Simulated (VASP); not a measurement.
# SrCrF4 (a cell with a defect) in VASP: single point with PBEsol+U

Aim: the single point of SrCrF4 (a cell with a defect) with PBEsol+U.

Everything below comes from runs of VASP 6.6.1. Logs are shortened: lines on timing, memory, paths and dates and some standing lists are left out, and cuts for length are marked.

### 1 The cell of the first run

The cell holds a defect, 48 atoms: a = 8.014 Å, b = 8.014 Å, c = 10.882 Å, α = 90.00°, β = 90.00°, γ = 90.00°.

### 2 Single point, PBEsol+U, collinear spin, ferromagnetic start

INCAR reads:

```
SYSTEM = SrCrF4
PREC = Accurate ; ENCUT = 520
EDIFF = 1E-6 ; ISMEAR = -1
SIGMA = 0.01 ; LREAL = Auto
LASPH = .TRUE. ; NELM = 150
ALGO = Normal ; ISIF = 2
LWAVE = .FALSE. ; LCHARG = .FALSE.
ISPIN = 2 ; MAGMOM = 0 0 0 0 0 0 0 0 4 4 4 5 4 4 4 4 0 0 0 0 0 0 0 0 0 0 0 0 0 0 0 0 0 0 0 0 0 0 0 0 0 0 0 0 0 0 0 0
LORBIT = 11 ; NUPDOWN = 33.0
LMAXMIX = 4 ; LDAU = .TRUE.
LDAUTYPE = 2 ; LDAUL = -1 2 -1
LDAUU = 0 4.5 0 ; LDAUJ = 0 0 0
LDAUPRINT = 1 ; GGA = PS
NELECT = 401.0 ; NBANDS = 234
```

KPOINTS reads:

```
Automatic mesh
0
G
  1 1 1
  0 0 0
```

POSCAR reads:

```
SrCrF4
1.0
    5.6667690400      5.6667690400      0.0000000000
   -5.6667690400      5.6667690400      0.0000000000
    0.0000000000      0.0000000000     10.8816405400
Sr Cr F
8 8 32
Direct
   -0.0010846175      0.0007265402      0.7479657129
   -0.0011189313      0.4995318750      0.2519671591
    0.5021699501      0.0004848309      0.2519205530
    0.5021732686      0.4998237333      0.7479489464
   -0.0010920034      0.0004850250      0.2519327381
   -0.0010447097      0.4998237770      0.7479391588
    0.5022056583      0.0007212643      0.7479737139
    0.5021792883      0.4995334697      0.2519616073
    0.2505760318      0.2501028360      0.4999814310
    0.2505398368      0.7501333128     -0.0000097166
    0.7505477673      0.2501841775     -0.0000464680
    0.7505129182      0.7501433005      0.5000575387
    0.2505360636      0.2501559819     -0.0000701200
    0.2505518468      0.7501872757      0.4999229934
    0.7505383955      0.2502507009      0.5000230647
    0.7505453723      0.7500788028     -0.0000867795
    0.0713360083      0.2500294865      0.1258099447
    0.0770611123      0.7502629033      0.6295590106
    0.5644385570      0.2503748898      0.6239292410
    0.5710260479      0.7500034170      0.1254386241
    0.0713727052      0.2502786430      0.8740147962
    0.0770332519      0.7500001210      0.3703401661
    0.5645924816      0.2498448007      0.3760296334
    0.5711815759      0.7502468092      0.8742678838
    0.4297325158      0.2502769925      0.8740392630
    0.4240452572      0.7500015332      0.3703207725
    0.9364578828      0.2498466626      0.3760108103
    0.9299584182      0.7502424740      0.8743062395
    0.2505446334      0.4290635794      0.3737542963
    0.2505614624      0.9300843726      0.8748281968
    0.7505493764      0.4303038406      0.8762680239
    0.7505301601      0.9563526762      0.3651409323
    0.4296942361      0.2500271184      0.1258378634
    0.4241077960      0.7502613389      0.6295165483
    0.9366591597      0.2503718671      0.6239147686
    0.9299961324      0.7500057057      0.1254832737
    0.2505593046      0.4293623895      0.6260427934
    0.2505199231      0.9298200410      0.1253023900
    0.7505312224      0.4301840465      0.1236680067
    0.7505641542      0.9578958511      0.6344457800
    0.2505629865      0.0710698437      0.6261749222
    0.2505178773      0.5702329840      0.1251697016
    0.7505297257      0.0701552258      0.1236913037
    0.7505668434      0.5432550583      0.6344619539
    0.2505423877      0.0709121441      0.3738939565
    0.2505655082      0.5704472476      0.8746754518
    0.7505515694      0.0701088241      0.8762943436
    0.7505265913      0.5425592088      0.3654045750
```

Potentials or basis: VASP PAW PBE potentials, release 64 (Sr_sv, Cr_pv, F).

On the command line:

```bash
$ cat potpaw_PBE.64/Sr_sv/POTCAR potpaw_PBE.64/Cr_pv/POTCAR potpaw_PBE.64/F/POTCAR > POTCAR
$ mpirun -np 1 vasp_gam > vasp.out
```

OUTCAR:

```text
SYSTEM = SrCrF4
   PREC = Accurate
   ENCUT = 520
   EDIFF = 1E-6
   ISMEAR = -1
   LREAL = Auto
   LASPH = .TRUE.
   NELM = 150
   ISIF = 2
   ISPIN = 2
   LORBIT = 11
   NUPDOWN = 33.0
   GGA = PS
   NELECT = 401.0

 ion  position               nearest neighbor table
   1  0.999  0.001  0.748-  40 2.37  35 2.46  18 2.47  41 2.48  21 2.49  47 2.49  28 2.50  30 2.51
                            15 3.90  12 3.91   9 3.92  14 3.92  11 3.93  16 3.94  13 3.95  10 3.95
   2  0.999  0.500  0.252-  48 2.37  27 2.46  22 2.47  29 2.48  39 2.49  17 2.49  36 2.50  42 2.51
                            15 3.90  12 3.91   9 3.92  14 3.92  11 3.93  16 3.94  13 3.95  10 3.95
   3  0.502  0.000  0.252-  32 2.37  23 2.46  26 2.47  45 2.48  33 2.49  43 2.49  20 2.50  38 2.51
                            15 3.91  12 3.91   9 3.92  14 3.92  11 3.93  16 3.94  13 3.95  10 3.95
   4  0.502  0.500  0.748-  44 2.37  19 2.46  34 2.47  37 2.48  25 2.49  31 2.49  24 2.49  46 2.51
                            15 3.90  12 3.91   9 3.92  14 3.92  11 3.94  16 3.94  13 3.95  10 3.95
   5  0.999  0.000  0.252-  32 2.37  27 2.46  22 2.47  45 2.48  17 2.49  43 2.49  36 2.50  38 2.51
                            15 3.91  12 3.91   9 3.92  14 3.92  11 3.93  16 3.94  13 3.95  10 3.95
   6  0.999  0.500  0.748-  44 2.37  35 2.46  18 2.47  37 2.48  21 2.49  31 2.49  28 2.49  46 2.51
                            15 3.90  12 3.91   9 3.92  14 3.92  11 3.94  16 3.94  13 3.95  10 3.95
   7  0.502  0.001  0.748-  40 2.37  19 2.46  34 2.47  41 2.48  25 2.49  47 2.49  24 2.49  30 2.51
                            15 3.90  12 3.91   9 3.92  14 3.92  11 3.93  16 3.94  13 3.95  10 3.95
   8  0.502  0.500  0.252-  48 2.37  23 2.47  26 2.47  29 2.48  39 2.49  33 2.49  20 2.50  42 2.51
                            15 3.90  12 3.91   9 3.92  14 3.92  11 3.93  16 3.94  13 3.95  10 3.95
   9  0.251  0.250  0.500-  29 1.99  41 1.99  45 1.99  37 1.99   7 3.92   1 3.92   8 3.92   2 3.92
[... 45 lines left out ...]
  47  0.751  0.070  0.876-  11 1.97   7 2.49   1 2.49
  48  0.751  0.543  0.365-  12 2.22   8 2.37   2 2.37

  LATTYP: Found a simple tetragonal cell.
 ALAT       =     8.0140216312
 C/A-ratio  =     1.3578252020

  Lattice vectors:

 A1 = (   5.6667690400,   5.6667690400,   0.0000000000)
 A2 = (  -5.6667690400,   5.6667690400,   0.0000000000)
 A3 = (   0.0000000000,   0.0000000000,  10.8816405400)

Analysis of symmetry for initial positions (statically):
=====================================================================
 Subroutine PRICEL returns:
 Original cell was already a primitive cell.

 Routine SETGRP: Setting up the symmetry group for a
 simple tetragonal supercell.

 Subroutine GETGRP returns: Found  1 space group operations
 (whereof  1 operations were pure point group operations)
 out of a pool of 16 trial point group operations.

The static configuration has the point symmetry C_1 .

Analysis of symmetry for dynamics (positions and initial velocities):
=====================================================================
 Subroutine PRICEL returns:
 Original cell was already a primitive cell.

 Routine SETGRP: Setting up the symmetry group for a
 simple tetragonal supercell.

 Subroutine GETGRP returns: Found  1 space group operations
 (whereof  1 operations were pure point group operations)
 out of a pool of 16 trial point group operations.

The dynamic configuration has the point symmetry C_1 .

Analysis of structural, dynamic, and magnetic symmetry:
=====================================================================
 Subroutine PRICEL returns:
 Original cell was already a primitive cell.

 Routine SETGRP: Setting up the symmetry group for a
 simple tetragonal supercell.

 Subroutine GETGRP returns: Found  1 space group operations
 (whereof  1 operations were pure point group operations)
 out of a pool of 16 trial point group operations.

The overall configuration has the point symmetry C_1 .

 Subroutine INISYM returns: Found  1 space group operations
 (whereof  1 operations are pure point group operations),
 and found     1 'primitive' translations

[... 190 lines left out ...]
   J (eV)           for each species LDAUJ =   0.0  0.0  0.0
   GGA     = PS    functional components
   LHFCALC =     F    Hartree Fock is set to
   AEXX    =    0.0000 exact exchange contribution
   IVDW    =     0    specifies the selected vdW correction
   LEPSILON=     F    determine dielectric tensor
   LRPA    =     F    only Hartree local field effects (RPA)
 spin polarized calculation
  energy-cutoff  :      520.00
  volume of cell :      698.87
 maximum number of plane-waves:      9397
 NGX is ok and might be reduce to    60
   NGX = 29   NGY = 29   NGZ = 41

atom =   9  type =  2  l = 2

 onsite density matrix

spin component  1
[... 248 lines left out ...]
  o =  0.0159  v =  0.0000  0.0000  0.0000  0.0000  0.0000  0.0008  0.7071  0.0012 -0.7071  0.0037      0.0000  0.0000  0.0000  0.0000  0.0000  0.0000  0.0000  0.0000  0.0000  0.0000
  o =  0.0161  v =  0.0000  0.0000  0.0000  0.0000  0.0000  0.0000 -0.0031  0.0000  0.0021  1.0000      0.0000  0.0000  0.0000  0.0000  0.0000  0.0000  0.0000  0.0000  0.0000  0.0000
  o =  0.0269  v =  0.0000  0.0000  0.0000  0.0000  0.0000  0.1321  0.0010 -0.9912 -0.0005  0.0000      0.0000  0.0000  0.0000  0.0000  0.0000  0.0000  0.0000  0.0000  0.0000  0.0000
  o =  0.0339  v =  0.0000  0.0000  0.0000  0.0000  0.0000  0.9912 -0.0006  0.1321  0.0008 -0.0000      0.0000  0.0000  0.0000  0.0000  0.0000  0.0000  0.0000  0.0000  0.0000  0.0000
  o =  0.1264  v =  0.0000  0.0000  0.0000  0.0000  0.0000 -0.0002  0.7071  0.0003  0.7071  0.0007      0.0000  0.0000  0.0000  0.0000  0.0000  0.0000  0.0000  0.0000  0.0000  0.0000
  o =  0.1747  v = -0.0001  0.7071  0.0003  0.7071  0.0007  0.0000  0.0000  0.0000  0.0000  0.0000      0.0000  0.0000  0.0000  0.0000  0.0000  0.0000  0.0000  0.0000  0.0000  0.0000
  o =  0.9068  v =  0.8643 -0.0013  0.5030  0.0013  0.0000  0.0000  0.0000  0.0000  0.0000  0.0000      0.0000  0.0000  0.0000  0.0000  0.0000  0.0000  0.0000  0.0000  0.0000  0.0000
  o =  0.9423  v = -0.0000 -0.0005  0.0000 -0.0006  1.0000  0.0000  0.0000  0.0000  0.0000  0.0000      0.0000  0.0000  0.0000  0.0000  0.0000  0.0000  0.0000  0.0000  0.0000  0.0000
  o =  0.9463  v = -0.0010 -0.7071 -0.0019  0.7071  0.0001  0.0000  0.0000  0.0000  0.0000  0.0000      0.0000  0.0000  0.0000  0.0000  0.0000  0.0000  0.0000  0.0000  0.0000  0.0000
  o =  0.9574  v = -0.5030 -0.0010  0.8643  0.0006 -0.0000  0.0000  0.0000  0.0000  0.0000  0.0000      0.0000  0.0000  0.0000  0.0000  0.0000  0.0000  0.0000  0.0000  0.0000  0.0000

 number of electron     400.9999938 magnetization      33.0000012

 Free energy of the ion-electron system (eV)
  ---------------------------------------------------
  ext. energy  EPLUGINS =         0.00000000
  ---------------------------------------------------
  free energy    TOTEN  =      -288.90501295 eV

  energy without entropy =     -288.90501295  energy(sigma->0) =     -288.90501295

 E-fermi :  -0.8436     XC(G=0):  -9.7611

 val. band max:        4.4127965065   @ k =   0.0000   0.0000   0.0000
 cond. band min:       4.8788358688   @ k =   0.0000   0.0000   0.0000
 fundamental gap:      0.4660393623
 Fermi energy:         4.6943722727

 spin component 1

 k-point     1 :       0.0000    0.0000    0.0000
  band No.  band energies     occupation
      1     -41.3606      1.00000
      2     -41.3560      1.00000
      3     -41.3243      1.00000
      4     -41.3205      1.00000
      5     -41.2867      1.00000
      6     -41.2833      1.00000
[... 204 lines left out ...]
    211       1.1833      1.00000
    212       1.2756      1.00000
 Fermi energy:        -0.8435537961

 spin component 2

 k-point     1 :       0.0000    0.0000    0.0000
  band No.  band energies     occupation
      1     -37.8384      1.00000
      2     -37.8280      1.00000
      3     -37.8030      1.00000
      4     -37.7929      1.00000
      5     -37.7653      1.00000
      6     -37.7546      1.00000
[... 204 lines left out ...]
    211       7.7176      0.00000
    212       7.7513      0.00000
 [bands above 212 left out]

------------------------ aborting loop because EDIFF is reached ----------------------------------------

  FORCE on cell =-STRESS in cart. coord.  units (eV):
  Direction    XX          YY          ZZ          XY          YZ          ZX
  --------------------------------------------------------------------------------------
  -------------------------------------------------------------------------------------
  Total       11.4688062     11.4639659     14.0119699     -0.1957533      0.0761829     -0.0782891
  in kB       26.2925918     26.2814954     32.1228731     -0.4487705      0.1746517     -0.1794801
  external PRESSURE =      28.2323201 kB  Pullay stress =       0.0000000 kB

 VOLUME and BASIS-vectors are now :
 -----------------------------------------------------------------------------
  energy-cutoff  :      520.00
  volume of cell :      698.87
      direct lattice vectors                 reciprocal lattice vectors
     5.666769040  5.666769040  0.000000000     0.088233700  0.088233700  0.000000000
    -5.666769040  5.666769040  0.000000000    -0.088233700  0.088233700  0.000000000
     0.000000000  0.000000000 10.881640540     0.000000000  0.000000000  0.091897908

 POSITION                                       TOTAL-FORCE (eV/Angst)
 -----------------------------------------------------------------------------------
      5.65651      5.66474      8.13909         0.035521      0.038460      0.023976
      2.82970      8.49116      2.74182         0.037659      0.035415     -0.023722
      2.84293      2.84843      2.74131        -0.039730     -0.039058     -0.024429
      0.01331      5.67809      8.13891        -0.036971     -0.042152      0.024481
      5.65783      5.66333      2.74144         0.037548      0.038490     -0.024850
      2.82846      8.49323      8.13881         0.040340      0.034887      0.025817
[... 40 lines left out ...]
      3.85591      4.65049      9.53552         0.082618     -0.082510     -0.050459
      1.17850      7.32762      3.97620        -0.069243      0.070244      0.200370
 -----------------------------------------------------------------------------------
    total drift:                                0.017261      0.040368      0.001099

  FREE ENERGIE OF THE ION-ELECTRON SYSTEM (eV)
  ---------------------------------------------------
  free  energy   TOTEN  =      -288.9050129490 eV

  energy  without entropy=     -288.9050129490  energy(sigma->0) =     -288.90501295

 total charge

# of ion       s       p       d       tot
------------------------------------------
    1        1.999   5.785   0.203   7.987
    2        1.999   5.785   0.203   7.987
    3        1.999   5.785   0.204   7.987
    4        1.999   5.785   0.203   7.987
    5        1.999   5.785   0.204   7.987
    6        1.999   5.785   0.203   7.987
[... 40 lines left out ...]
   47        1.732   4.374   0.000   6.105
   48        1.733   4.364   0.000   6.097
--------------------------------------------------
tot         72.996 235.511  34.948 343.455

 magnetization (x)

# of ion       s       p       d       tot
------------------------------------------
    1        0.001   0.000   0.002   0.003
    2        0.001   0.000   0.002   0.003
    3        0.000   0.000   0.002   0.003
    4        0.001   0.000   0.002   0.003
    5        0.000   0.000   0.002   0.003
    6        0.001   0.000   0.002   0.003
[... 40 lines left out ...]
   47        0.000  -0.001   0.000  -0.000
   48        0.003   0.006   0.000   0.009
--------------------------------------------------
tot          0.511   0.149  30.267  30.926
```

Wall time 8.3 min (1 thread of Intel Xeon Platinum 8488C (Sapphire Rapids), shared host); peak memory 0.9 GiB.

What came out:

```yaml
Free_energy: -288.9050 eV
Largest_force: 0.249 eV/Å
Net_moment: 33.00 μB per cell
Site_moments: Sr +0.00; Cr +3.78, +4.40, +3.79 (each value once); F -0.00, +0.00, +0.01 (each value once) μB
Valence_electrons_inside_the_program's_atomic_spheres: Sr 7.99; Cr 10.51, 10.52, 10.54, 10.65, 10.47 (each value once); F 6.10, 6.11 (each value once)
```

Forces in eV/Å, atoms in the order of the input:
```
Sr   0.036  0.038  0.024
Sr   0.038  0.035 -0.024
Sr  -0.040 -0.039 -0.024
Sr  -0.037 -0.042  0.024
Sr   0.038  0.038 -0.025
Sr   0.040  0.035  0.026
Sr  -0.040 -0.037  0.023
Sr  -0.036 -0.039 -0.024
Cr  -0.002  0.002  0.001
Cr  -0.002  0.003  0.001
Cr  -0.002  0.003 -0.001
Cr   0.001 -0.001 -0.001
Cr   0.002  0.003 -0.001
Cr   0.003  0.003  0.002
Cr   0.002  0.003  0.001
Cr   0.002  0.002  0.000
F   -0.081 -0.082  0.052
F   -0.088 -0.089  0.083
F   -0.076 -0.074  0.035
F   -0.071 -0.071  0.054
F   -0.081 -0.083 -0.051
F   -0.088 -0.088 -0.084
F   -0.076 -0.077 -0.036
F   -0.073 -0.075 -0.054
F    0.080  0.080 -0.054
F    0.087  0.088 -0.085
F    0.077  0.075 -0.037
F    0.075  0.074 -0.057
F   -0.077  0.076 -0.058
F   -0.079  0.080 -0.050
F   -0.081  0.083 -0.052
F    0.085 -0.085  0.218
F    0.081  0.081  0.055
F    0.088  0.085  0.084
F    0.074  0.076  0.035
F    0.073  0.074  0.058
F   -0.076  0.074  0.059
F   -0.080  0.079  0.050
F   -0.083  0.083  0.049
F    0.070 -0.069 -0.200
F    0.075 -0.078  0.057
F    0.080 -0.081  0.050
F    0.082 -0.082  0.049
F   -0.086  0.087 -0.215
F    0.076 -0.078 -0.059
F    0.078 -0.080 -0.051
F    0.083 -0.083 -0.050
F   -0.069  0.070  0.200
```

Eigenvalues of the final occupation matrices:
| site | spin | trace | eigenvalues |
| --- | --- | --- | --- |
| site 9 d | 1 | 3.93 | 0.17 0.91 0.94 0.95 0.96 |
| site 9 d | 2 | 0.22 | 0.02 0.02 0.03 0.03 0.12 |
| site 10 d | 1 | 3.93 | 0.18 0.90 0.94 0.95 0.96 |
| site 10 d | 2 | 0.22 | 0.02 0.02 0.03 0.03 0.13 |
| site 11 d | 1 | 3.93 | 0.18 0.90 0.94 0.95 0.96 |
| site 11 d | 2 | 0.23 | 0.02 0.02 0.03 0.04 0.13 |
| site 12 d | 1 | 4.43 | 0.74 0.90 0.91 0.92 0.96 |
| site 12 d | 2 | 0.06 | 0.00 0.00 0.01 0.01 0.03 |
| site 13 d | 1 | 3.93 | 0.17 0.91 0.94 0.95 0.96 |
| site 13 d | 2 | 0.22 | 0.02 0.02 0.03 0.03 0.13 |
| site 14 d | 1 | 3.93 | 0.18 0.90 0.94 0.95 0.96 |
| site 14 d | 2 | 0.22 | 0.02 0.02 0.03 0.03 0.13 |

Caveat: the k points lie up to 0.78 Å⁻¹ apart; the cell carries a net charge on a neutralising background, which shifts energy and pressure; the cell is charged against a uniform background, so pressure and absolute levels hang on convention; the PAW data sets were made with another functional, which shifts forces and pressure a little; the total moment is fixed, so each spin has its own Fermi level and the state may be an excited one; the run started ferromagnetic, and an antiferromagnetic order may lie lower in energy.
